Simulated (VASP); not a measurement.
Runs of VASP 6.6.1 on CaPb. Symmetry: P4/mmm, No. 123, tetragonal system. Conventional cell: a = 3.567 Å, b = 3.567 Å, c = 4.628 Å, α = 90.00°, β = 90.00°, γ = 90.00°. Pb (site symmetry 4/mmm) is surrounded by 8 Ca at 3.42 Å and 4 Pb at 3.57 Å. Ca (site symmetry 4/mmm) has 8 Pb at 3.42 Å and 4 Ca at 3.57 Å as nearest neighbours. The cell comes from a database or a generator and needn't be the stable form of this composition.

| task | level | potentials or basis | spin | cell | k mesh | cutoff (eV) | smearing | optimiser | further INCAR settings | gap on the mesh (eV) | pressure (GPa) |
| --- | --- | --- | --- | --- | --- | --- | --- | --- | --- | --- | --- |
| relaxation of cell and atoms | PW91+D4 | VASP PAW PBE potentials, release 64 (Pb_d, Ca_sv) | collinear, ferromagnetic start | relaxed from: volume scaled by 0.88 | 8 × 8 × 6 | 600 | methfessel-paxton 0.2 eV | BFGS | ALGO = Normal; EDIFF = 1.00e-07 | none | 0.0 |
| band structure | LDA | VASP PAW LDA potentials, release 64 (Pb_d, Ca_sv) | off | as given | 8 × 8 × 6 | 520 | gaussian 0.05 eV | - | ALGO = Normal; EDIFF = 1e-06 | - | -2.9 |
| single point | PBE+rVV10 | VASP PAW PBE potentials, release 64 (Pb, Ca_pv) | off | as given | 8 × 8 × 6 | 500 | tetrahedron | - | ALGO = Normal; EDIFF = 1e-06 | none | 0.2 |
| electric field gradients | r2SCAN | VASP PAW PBE potentials, release 64 (Pb_d, Ca_sv) | SOC, no magnetisation | volume scaled by 1.25 | 6 × 6 × 5 | 520 | gaussian 0.01 eV | - | ALGO = Normal; EDIFF = 1e-08 | - | (a) |

Question: Estimate the missing entries.

Answer: (a) -5.3.

Caveats: the PAW data sets were made with another functional, which shifts forces and pressure a little (some runs); pairwise dispersion overbinds metals, which lowers pressure and volume (some runs); spin-orbit coupling is left out, which moves the levels of the heavy elements (some runs); tetrahedron occupations give inexact forces and stress in metals (some runs).

A k mesh can miss the band edges, and rows without SOC leave out spin-orbit coupling on Pb.

A gap of «none» marks a metal or a gap under the smearing width.

The runs don't all hold the same shells in valence.

Cost: 4 timed runs behind this (inputs of 2 atoms) took 46 s to 24 min of wall time each, on one MPI rank of Intel Xeon 6975P-C (Granite Rapids). For example: LDA band structure, 54 s; PW91+D4 cell relaxation, 14 min. Launch command of the longest: `mpirun -np 1 vasp_ncl > vasp.out`. This isn't a like-for-like benchmark. The hosts were shared with other jobs.
